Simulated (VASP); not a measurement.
# MgB15N15 (a cell with a defect) in VASP: further runs, part 2 of 2

VASP 6.6.1. The steps go on from the part before.

### Step 3. Electric field gradients, HSE06, collinear spin

The input, POSCAR:

```
MgB15N15
1.0
   -3.6241103844      3.6241103844     -3.6241103844
    3.6241103844      3.6241103844      3.6241103844
    3.6241103844     -3.6241103844     -3.6241103844
B Mg N
15 1 15
Direct
   -0.0028280155     -0.0016472284     -0.0435050355
    0.0094034756      0.2569393273      0.7545828908
    0.0093447280      0.5064065497      0.5050652619
   -0.0028349760      0.7082769493      0.2464894600
    0.2557091329      0.0106143487      0.7545774843
    0.2557244625      0.5064247954      0.2587863065
    0.2461946111      0.7509353260     -0.0009042414
    0.5051661727      0.0105378529      0.5050408705
    0.5051966722      0.2569274636      0.2587499643
    0.4980834405      0.4992977046      0.0021250164
    0.4980303993      0.7538768863      0.7474448729
    0.7068938633     -0.0015296575      0.2466089092
    0.7497201234      0.2474126272     -0.0008982333
    0.7526224100      0.4991930957      0.7473828603
    0.7497431217      0.7509708492      0.4956270670
    0.1796344942      0.1808024402      0.4292374317
   -0.0002720663      0.2503210114      0.0062260568
    0.0072651738      0.5059876596      0.7541540395
   -0.0001875328      0.7580877878      0.4985298741
    0.2491267384      0.0009438626      0.0061132639
    0.2525265822      0.2538127454      0.7778179643
    0.2524278351      0.5294636989      0.5018769204
    0.2491979804      0.7578495190      0.2491146934
    0.5047501648      0.0085498135      0.7541323627
    0.5281702416      0.2536126785      0.5018068339
    0.5047994304      0.5060250076      0.2567614268
    0.5012885195      0.7528097636      0.0009297285
    0.7567896440      0.0010167176      0.4985472845
    0.7566392685      0.2504472803      0.2491467111
    0.7515201574      0.5024753294      0.0009060297
    0.7514944293      0.7527379042      0.7505674064
```

The input, INCAR.step1:

```
SYSTEM = MgB15N15
  PREC = Accurate
  ENCUT = 520
  ISMEAR = -1
  SIGMA = 0.01
  LREAL = Auto
  LASPH = .TRUE.
  NELM = 150
  ALGO = Normal
  ISIF = 2
  LWAVE = .TRUE.
  LCHARG = .FALSE.
  ISPIN = 2
  MAGMOM = 0.04 0.01 0.01 0.04 0.01 0.01 0 0.01 0.01 0 0 0.04 0 0 0 0.03 0.01 0 0.01 0.01 0 0 0.01 0 0 0 0.01 0.01 0.01 0.01 0.01
  LORBIT = 11
  NUPDOWN = 1.0
  GGA = PE
  EDIFF = 1E-5
  NELECT = 121.0
  NBANDS = 86
```

The input, INCAR.step2:

```
SYSTEM = MgB15N15
  PREC = Accurate
  ENCUT = 520
  EDIFF = 1E-8
  ISMEAR = -1
  SIGMA = 0.01
  LREAL = Auto
  LASPH = .TRUE.
  NELM = 150
  ALGO = Normal
  ISIF = 2
  LWAVE = .FALSE.
  LCHARG = .FALSE.
  ISPIN = 2
  MAGMOM = 0.04 0.01 0.01 0.04 0.01 0.01 0 0.01 0.01 0 0 0.04 0 0 0 0.03 0.01 0 0.01 0.01 0 0 0.01 0 0 0 0.01 0.01 0.01 0.01 0.01
  LORBIT = 11
  NUPDOWN = 1.0
  GGA = PE
  LHFCALC = .TRUE.
  HFSCREEN = 0.2079
  PRECFOCK = Fast
  LEFG = .TRUE.
  ISTART = 1
  NELECT = 121.0
  NBANDS = 86
```

The input, KPOINTS:

```
Automatic mesh
0
Gamma
  1 1 1
  0.25 0.25 0.25
```

Potentials or basis: VASP PAW PBE potentials, release 64 (B, Mg, N).

Command:

```sh
> cat potpaw_PBE.64/B/POTCAR potpaw_PBE.64/Mg/POTCAR potpaw_PBE.64/N/POTCAR > POTCAR
> cp INCAR.step1 INCAR
> mpirun -np 1 vasp_std > vasp.out
> cp INCAR.step2 INCAR
> mpirun -np 1 vasp_std > vasp.out
```

OUTCAR:

```text
SYSTEM = MgB15N15
   PREC = Accurate
   ENCUT = 520
   EDIFF = 1E-8
   ISMEAR = -1
   LREAL = Auto
   LASPH = .TRUE.
   NELM = 150
   ISIF = 2
   ISPIN = 2
   LORBIT = 11
   NUPDOWN = 1.0
   GGA = PE
   LHFCALC = .TRUE.
   HFSCREEN = 0.2079
   PRECFOCK = Fast
   ISTART = 1
   NELECT = 121.0

 ion  position               nearest neighbor table
   1  0.997  0.998  0.956-  31 1.48  20 1.50  17 1.50  16 2.45
   2  0.009  0.257  0.755-  21 1.49  18 1.57  28 1.60  17 1.61  16 2.59
   3  0.009  0.506  0.505-  22 1.49  18 1.57  29 1.60  19 1.61  16 2.59
   4  0.997  0.708  0.246-  30 1.48  19 1.50  23 1.50  16 2.45
   5  0.256  0.011  0.755-  21 1.49  24 1.57  19 1.60  20 1.61  16 2.59
   6  0.256  0.506  0.259-  22 1.49  26 1.57  17 1.60  23 1.61  16 2.59
   7  0.246  0.751  0.999-  18 1.53  20 1.55  23 1.55  27 1.59
   8  0.505  0.011  0.505-  25 1.49  24 1.57  23 1.60  28 1.61  16 2.59
   9  0.505  0.257  0.259-  25 1.49  26 1.57  20 1.60  29 1.61  16 2.59
[... 568 lines left out ...]
 ion       Cq(MHz)       eta       Q (mb)
----------------------------------------------------------------------
   1       0.083       0.132       1.000
   2      -0.028       0.469       1.000
   3      -0.028       0.469       1.000
   4       0.083       0.134       1.000
   5      -0.028       0.469       1.000
   6      -0.028       0.463       1.000
[... 23 lines left out ...]
  30      -0.026       0.663       1.000
  31      -0.026       0.661       1.000
----------------------------------------------------------------------

 total charge

# of ion       s       p       d       tot
------------------------------------------
    1        0.725   1.333   0.000   2.058
    2        0.674   1.332   0.000   2.006
    3        0.674   1.331   0.000   2.006
    4        0.725   1.333   0.000   2.058
    5        0.674   1.332   0.000   2.006
    6        0.674   1.332   0.000   2.006
[... 23 lines left out ...]
   30        1.217   2.764   0.000   3.981
   31        1.217   2.764   0.000   3.981
--------------------------------------------------
tot         28.789  62.035   0.095  90.919

 magnetization (x)

# of ion       s       p       d       tot
------------------------------------------
    1        0.006   0.073   0.000   0.079
    2        0.003   0.006   0.000   0.009
    3        0.003   0.006   0.000   0.009
    4        0.006   0.073   0.000   0.079
    5        0.003   0.006   0.000   0.009
    6        0.003   0.006   0.000   0.009
[... 23 lines left out ...]
   30        0.001   0.010   0.000   0.011
   31        0.001   0.010   0.000   0.011
--------------------------------------------------
tot          0.084   0.389   0.003   0.477
```

OUTCAR.step1:

```text
SYSTEM = MgB15N15
   PREC = Accurate
   ENCUT = 520
   ISMEAR = -1
   LREAL = Auto
   LASPH = .TRUE.
   NELM = 150
   ISIF = 2
   ISPIN = 2
   LORBIT = 11
   NUPDOWN = 1.0
   GGA = PE
[... 527 lines left out ...]
--------------------------------------------------
tot         28.671  62.080   0.094  90.845

 magnetization (x)

# of ion       s       p       d       tot
------------------------------------------
    1        0.006   0.075   0.000   0.082
    2        0.003   0.007   0.000   0.010
    3        0.003   0.007   0.000   0.010
    4        0.006   0.076   0.000   0.082
    5        0.003   0.007   0.000   0.010
    6        0.003   0.007   0.000   0.010
[... 23 lines left out ...]
   30        0.000   0.011   0.000   0.012
   31        0.000   0.011   0.000   0.012
--------------------------------------------------
tot          0.081   0.411   0.003   0.495
```

It took 10 min on 1 thread of Intel Xeon Platinum 8259CL at 2.50GHz (Skylake/Cascade Lake), shared host; peak memory 0.56 GiB.

Results:

| Quantity | Value |
| --- | --- |
| Free energy | -308.8458 eV |
| Largest force | 0.323 eV/Å |
| Net moment | 1.00 μB per cell |
| Site moments | B +0.08, +0.01, +0.00 (each value once); Mg +0.07; N +0.01, -0.00, +0.00 (each value once) μB |
| Largest electric field gradient by atom | B +34.2, -11.7, -11.6, -5.6, -8.0, -7.9, +34.3 (each value once); Mg +3.0; N -14.9, +9.7, -15.0, -57.1, -57.0, -10.8 (each value once) V/Å² |
| Valence electrons inside the program's atomic spheres | B 2.06, 2.01, 2.05 (each value once); Mg 0.56; N 3.98, 3.99, 4.07 (each value once) |

Forces in eV/Å, atoms in the order of the input:
```
B   -0.146  0.080  0.152
B    0.061 -0.030 -0.017
B    0.053  0.018  0.023
B   -0.147 -0.146 -0.088
B    0.021 -0.021 -0.050
B    0.014  0.038  0.018
B   -0.015 -0.008  0.006
B   -0.016  0.015 -0.049
B   -0.015  0.042 -0.010
B    0.013 -0.024 -0.007
B    0.006  0.011  0.033
B    0.067 -0.139  0.146
B   -0.003 -0.009  0.016
B   -0.022  0.008 -0.002
B   -0.009 -0.010  0.009
Mg   0.186  0.198 -0.176
N   -0.028  0.020  0.009
N   -0.009 -0.003  0.004
N   -0.025 -0.013 -0.008
N   -0.003  0.011  0.021
N   -0.016 -0.035  0.002
N   -0.009 -0.004  0.026
N    0.006 -0.019  0.003
N   -0.008 -0.009 -0.002
N   -0.029  0.001  0.001
N   -0.010 -0.002  0.008
N    0.079 -0.011  0.001
N    0.011 -0.008  0.021
N   -0.001 -0.020 -0.005
N   -0.006 -0.003 -0.077
N   -0.001  0.071 -0.007
```

Electric field gradients, principal values (V/Å²):
| atom | least | middle | greatest (by size) |
| --- | --- | --- | --- |
| 1 B | -14.842 | -19.349 | 34.191 |
| 2 B | 3.093 | 8.559 | -11.651 |
| 3 B | 3.093 | 8.552 | -11.645 |
| 4 B | -14.799 | -19.376 | 34.176 |
| 5 B | 3.077 | 8.508 | -11.585 |
| 6 B | 3.109 | 8.474 | -11.583 |
| 7 B | 0.468 | 5.115 | -5.583 |
| 8 B | 3.083 | 8.534 | -11.617 |
| 9 B | 3.113 | 8.471 | -11.584 |
| 10 B | 2.072 | 5.884 | -7.957 |
| 11 B | 2.099 | 5.845 | -7.944 |
| 12 B | -14.873 | -19.393 | 34.266 |
| 13 B | 0.478 | 5.117 | -5.595 |
| 14 B | 2.065 | 5.877 | -7.942 |
| 15 B | 0.531 | 5.053 | -5.584 |
| 16 Mg | -1.421 | -1.581 | 3.002 |
| 17 N | 1.086 | 13.829 | -14.915 |
| 18 N | -0.306 | -9.434 | 9.741 |
| 19 N | 1.124 | 13.848 | -14.972 |
| 20 N | 1.113 | 13.777 | -14.890 |
| 21 N | 27.655 | 29.401 | -57.056 |
| 22 N | 27.638 | 29.327 | -56.964 |
| 23 N | 1.143 | 13.752 | -14.895 |
| 24 N | -0.270 | -9.454 | 9.723 |
| 25 N | 27.659 | 29.327 | -56.986 |
| 26 N | -0.244 | -9.449 | 9.693 |
| 27 N | 1.843 | 8.966 | -10.808 |
| 28 N | 1.207 | 13.767 | -14.974 |
| 29 N | 1.202 | 13.713 | -14.915 |
| 30 N | 1.814 | 8.954 | -10.767 |
| 31 N | 1.824 | 8.941 | -10.764 |

Caveat: the k points lie up to 1.23 Å⁻¹ apart; the cell carries a net charge on a neutralising background, which shifts energy and pressure; without QUAD_EFG the Cq values of the log hold for a quadrupole moment of 1 mb, not for the nuclei; the PAW data sets were made with another functional, which shifts forces and pressure a little; the total moment is fixed, so each spin has its own Fermi level.
